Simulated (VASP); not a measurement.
# YTl (Pm-3m) in VASP: a series of runs

Runs on YTl. Level: r2SCAN. Tasks: single point.

All numbers are computed with VASP 6.6.1; they aren't measurements. Logs are shortened: lines on timing, memory, paths and dates and some standing lists are left out, and cuts for length are marked.

### 1 The cell of the first run

The structure is cubic, space group Pm-3m (No. 221). The conventional cell has a = 3.702 Å, b = 3.702 Å, c = 3.702 Å, α = 90.00°, β = 90.00°, γ = 90.00°. Y (site symmetry m-3m) has 8 Tl at 3.21 Å and 6 Y at 3.70 Å within 4.2 Å. Tl (site symmetry m-3m) has 8 Y at 3.21 Å and 6 Tl at 3.70 Å within 4.2 Å.

### 2 Single point, r2SCAN

Input file POSCAR:

```
YTl
1.0
    3.7019071300      0.0000000000      0.0000000000
    0.0000000000      3.7019071300      0.0000000000
    0.0000000000      0.0000000000      3.7019071300
Y Tl
1 1
Direct
    0.5000000000      0.5000000000      0.5000000000
    0.0000000000      0.0000000000      0.0000000000
```

Input file INCAR.step1:

```
PREC = Accurate ; ENCUT = 520
ISMEAR = -1 ; SIGMA = 0.1
LREAL = False ; LASPH = True
NELM = 60 ; NBANDS = 19
GGA = PE ; ALGO = Normal
EDIFF = 1E-4 ; LWAVE = True
LCHARG = False
```

Input file INCAR.step2:

```
PREC = Accurate ; ENCUT = 520
EDIFF = 1E-6 ; ISMEAR = -1
SIGMA = 0.1 ; LREAL = False
LASPH = True ; NELM = 60
ALGO = Normal ; ISIF = 2
LWAVE = False ; LCHARG = False
METAGGA = R2SCAN ; LMIXTAU = True
NBANDS = 19 ; ISTART = 1
```

Input file KPOINTS:

```
Automatic mesh
0
Gamma
  9 9 9
```

Potentials or basis: VASP PAW PBE potentials, release 64 (Y_sv, Tl_d).

Run with:

```sh
$ cat potpaw_PBE.64/Y_sv/POTCAR potpaw_PBE.64/Tl_d/POTCAR > POTCAR
$ cp INCAR.step1 INCAR
$ mpirun -np 1 vasp_std > vasp.out
$ cp INCAR.step2 INCAR
$ mpirun -np 1 vasp_std > vasp.out
```

OUTCAR:

```text
PREC = Accurate
   ENCUT = 520
   EDIFF = 1E-6
   ISMEAR = -1
   LREAL = False
   LASPH = True
   NELM = 60
   ISIF = 2
   METAGGA = R2SCAN
   ISTART = 1

 ion  position               nearest neighbor table
   1  0.500  0.500  0.500-   2 3.21   2 3.21   2 3.21   2 3.21   2 3.21   2 3.21   2 3.21   2 3.21

   2  0.000  0.000  0.000-   1 3.21   1 3.21   1 3.21   1 3.21   1 3.21   1 3.21   1 3.21   1 3.21

  LATTYP: Found a simple cubic cell.
 ALAT       =     3.7019071300

  Lattice vectors:

 A1 = (   3.7019071300,   0.0000000000,   0.0000000000)
 A2 = (   0.0000000000,   3.7019071300,   0.0000000000)
 A3 = (   0.0000000000,   0.0000000000,   3.7019071300)

Analysis of symmetry for initial positions (statically):
=====================================================================
 Subroutine PRICEL returns:
 Original cell was already a primitive cell.

 Routine SETGRP: Setting up the symmetry group for a
 simple cubic supercell.

 Subroutine GETGRP returns: Found 48 space group operations
[... 9 lines left out ...]

 Routine SETGRP: Setting up the symmetry group for a
 simple cubic supercell.

 Subroutine GETGRP returns: Found 48 space group operations
[... 11 lines left out ...]
                                     Primitive cell

  volume of cell :      50.7314

  direct lattice vectors                    reciprocal lattice vectors
     3.701907130  0.000000000  0.000000000     0.270131034  0.000000000  0.000000000
     0.000000000  3.701907130  0.000000000     0.000000000  0.270131034  0.000000000
     0.000000000  0.000000000  3.701907130     0.000000000  0.000000000  0.270131034

  length of vectors
     3.701907130  3.701907130  3.701907130     0.270131034  0.270131034  0.270131034

  position of ions in fractional coordinates (direct lattice)
     0.500000000  0.500000000  0.500000000
     0.000000000  0.000000000  0.000000000

  ion indices of the primitive-cell ions
   primitive index   ion index
                 1           1
                 2           2

----------------------------------------------------------------------------------------

 KPOINTS: Automatic mesh

Automatic generation of k-mesh.
 Grid dimensions read from file:
 generate k-points for:    9    9    9

 Generating k-lattice:

[... 48 lines left out ...]
   ions per type =               1   1
   NGX,Y,Z   is equivalent  to a cutoff of  12.57, 12.57, 12.57 a.u.
   NGXF,Y,Z  is equivalent  to a cutoff of  25.15, 25.15, 25.15 a.u.
 SYSTEM =  unknown system
   PREC   = accura    normal or accurate (medium, high low for compatibility)
   ISTART =      1    job   : 0-new  1-cont  2-samecut
   ICHARG =      0    charge: 1-file 2-atom 10-const
   ISPIN  =      1    spin polarized calculation?
   LNONCOLLINEAR =      F non collinear calculations
   LSORBIT =      F    spin-orbit coupling
   LASPH  =      T    aspherical Exc in radial PAW
   ENCUT  =  520.0 eV  38.22 Ry    6.18 a.u.   6.88  6.88  6.88*2*pi/ulx,y,z
   NELM   =     60;   NELMIN=  2; NELMDL=  0     # of ELM steps
   EDIFF  = 0.1E-05   stopping-criterion for ELM
   LREAL  =      F    real-space projection
   EDIFFG = 0.1E-04   stopping-criterion for IOM
   NSW    =      0    number of steps for IOM
   IBRION =     -1    ionic relax: 0-MD 1-quasi-New 2-CG
   NFREE  =      0    steps in history (QN), initial steepest desc. (CG)
   ISIF   =      2    stress and relaxation
   ISYM   =      2    0-nonsym 1-usesym 2-fastsym
   POTIM  = 0.5000    time-step for ionic-motion
   TEBEG  =    0.0;   TEEND  =   0.0 temperature during run
   PSTRESS=    0.0 pullay stress
   NELECT =      24.0000    total number of electrons
   NUPDOWN=      -1.0000    fix difference up-down
   EMIN   =  10.00;   EMAX   =-10.00  energy-range for DOS
   EFERMI =   0.00;   METHOD = LEGACY
   ISMEAR =    -1;   SIGMA  =   0.10  broadening in eV -4-tet -1-fermi 0-gaus
   EFERMI_NEDOS =   21; number of points for ismear=-14 and -15
   IALGO  =     38    algorithm
   IMIX   =      4    mixing-type and parameters
     AMIX     =   0.40;   BMIX     =  1.00
     AMIX_MAG =   1.60;   BMIX_MAG =  1.00
  volume/ion in A,a.u.               =      25.37       171.18
  Fermi-wavevector in a.u.,A,eV,Ry     =   1.275615  2.410563 22.139324  1.627194
  Thomas-Fermi vector in A             =   2.408318
   LORBIT       =      0    0 simple, 1 ext, 2 COOP (PROOUT), +10 PAW based schemes
   METAGGA = R2SCAN    functional components
   LHFCALC =     F    Hartree Fock is set to
   AEXX    =    0.0000 exact exchange contribution
   IVDW    =     0    specifies the selected vdW correction
   LEPSILON=     F    determine dielectric tensor
   LRPA    =     F    only Hartree local field effects (RPA)
 non-spin polarized calculation
  energy-cutoff  :      520.00
  volume of cell :       50.73
 maximum number of plane-waves:      1385
 NGX is ok and might be reduce to    28
   NGX = 13   NGY = 13   NGZ = 13

 number of electron      24.0000007 magnetization

 Free energy of the ion-electron system (eV)
  ---------------------------------------------------
  ext. energy  EPLUGINS =         0.00000000
  ---------------------------------------------------
  free energy    TOTEN  =       -74.39117792 eV

  energy without entropy =      -74.35298599  energy(sigma->0) =      -74.37208196

 E-fermi :   6.5601     XC(G=0): -11.4791

 val. band max:        6.5591456123   @ k =   0.4444   0.0000   0.0000
 cond. band min:       6.6140790862   @ k =   0.4444   0.1111   0.1111
 fundamental gap:      0.0549334739
 Fermi energy:         6.5600500768

 k-point     1 :       0.0000    0.0000    0.0000
  band No.  band energies     occupation
      1     -38.0757      2.00000
      2     -17.3353      2.00000
      3     -17.3353      2.00000
      4     -17.3353      2.00000
      5      -5.8435      2.00000
      6      -5.8435      2.00000
[... 505 lines left out ...]
      6      -5.6533      2.00000
[... 11 lines left out ...]
     18      13.3399      0.00000
     19      14.2798      0.00000

 [... further k-points ...]
[... 5 lines left out ...]
  --------------------------------------------------------------------------------------
  -------------------------------------------------------------------------------------
  Total        1.4701353      1.4701353      1.4701353     -0.0000000      0.0000000     -0.0000000
  in kB       46.4292139     46.4292139     46.4292139     -0.0000000      0.0000000     -0.0000000
  external PRESSURE =      46.4292139 kB  Pullay stress =       0.0000000 kB

 VOLUME and BASIS-vectors are now :
 -----------------------------------------------------------------------------
  energy-cutoff  :      520.00
  volume of cell :       50.73
      direct lattice vectors                 reciprocal lattice vectors
     3.701907130  0.000000000  0.000000000     0.270131034  0.000000000  0.000000000
     0.000000000  3.701907130  0.000000000     0.000000000  0.270131034  0.000000000
     0.000000000  0.000000000  3.701907130     0.000000000  0.000000000  0.270131034

 POSITION                                       TOTAL-FORCE (eV/Angst)
 -----------------------------------------------------------------------------------
      1.85095      1.85095      1.85095         0.000000      0.000000      0.000000
      0.00000      0.00000      0.00000         0.000000      0.000000      0.000000
 -----------------------------------------------------------------------------------
    total drift:                               -0.000000      0.000000      0.000000

  FREE ENERGIE OF THE ION-ELECTRON SYSTEM (eV)
  ---------------------------------------------------
  free  energy   TOTEN  =       -74.3911779220 eV

  energy  without entropy=      -74.3529859894  energy(sigma->0) =      -74.37208196
```

Wall time 49 s (1 thread of Intel Xeon 6975P-C (Granite Rapids), shared host); peak memory 0.2 GiB.

What came out:

| Item | Value |
| --- | --- |
| Free energy | -74.3912 eV |
| Pressure | 4.6 GPa |
| Band gap on the k mesh | zero (band 12 reaches 6.65 eV, above the bottom of band 13 at 4.44 eV) |

Levels at points of the mesh, in eV from the Fermi level:
```
           k point  band 8  band 9  band 10  band 11  band 12  band 13  band 14  band 15  band 16  band 17
(0.00, 0.00, 0.00)  -12.09  -12.09    -9.81    -0.14    -0.14     3.24     3.24     3.24     3.91     3.91
```

Caveat: the PAW data sets were made with another functional, which shifts forces and pressure a little; spin-orbit coupling is left out, which moves the levels of the heavy elements.

### 3 Single point, r2SCAN

This run uses another cell than the first one, of 25.91 Å³/atom, 1.021 times its volume.

Input file POSCAR:

```
YTl
1.0
    3.7279777600      0.0000000000      0.0000000000
    0.0000000000      3.7279777600      0.0000000000
    0.0000000000      0.0000000000      3.7279777600
Y Tl
1 1
Direct
    0.5000000000      0.5000000000      0.5000000000
    0.0000000000      0.0000000000      0.0000000000
```

Input file INCAR.step1:

```
SYSTEM = YTl
PREC = Accurate
ENCUT = 520
ISMEAR = -1
SIGMA = 0.1
LREAL = .False.
LASPH = .True.
NELM = 100
NBANDS = 19
GGA = PE
ALGO = Normal
EDIFF = 1E-4
LWAVE = .True.
LCHARG = .False.
```

Input file INCAR.step2:

```
SYSTEM = YTl
PREC = Accurate
ENCUT = 520
EDIFF = 1E-6
ISMEAR = -1
SIGMA = 0.1
LREAL = .False.
LASPH = .True.
NELM = 100
ALGO = Normal
ISIF = 2
LWAVE = .False.
LCHARG = .True.
METAGGA = R2SCAN
LMIXTAU = .True.
LELF = .True.
LVHAR = .True.
NBANDS = 19
ISTART = 1
```

Input file KPOINTS:

```
Automatic mesh
0
Gamma
  9 9 9
  0 0 0
```

Potentials or basis: VASP PAW PBE potentials, release 64 (Y_sv, Tl_d).

Run with:

```sh
$ cat potpaw_PBE.64/Y_sv/POTCAR potpaw_PBE.64/Tl_d/POTCAR > POTCAR
$ cp INCAR.step1 INCAR
$ mpirun -np 1 vasp_std > vasp.out
$ cp INCAR.step2 INCAR
$ mpirun -np 1 vasp_std > vasp.out
```

It took 50 s on 1 thread of Intel Xeon 6975P-C (Granite Rapids), shared host; peak memory 0.2 GiB.

The run converged. Its results:

```yaml
Free_energy: -74.4171 eV
Pressure: 3.0 GPa
Band_gap_on_the_k_mesh: zero (band 12 reaches 6.48 eV, above the bottom of band 13 at 4.28 eV)
```

Levels at points of the mesh, in eV from the Fermi level:
```csv
k point,band 9,band 10,band 11,band 12,band 13,band 14,band 15,band 16
"(0.00, 0.00, 0.00)",-12.06,-9.71,-0.13,-0.13,3.18,3.18,3.18,3.82
```

Caveat: the PAW data sets were made with another functional, which shifts forces and pressure a little; spin-orbit coupling is left out, which moves the levels of the heavy elements.
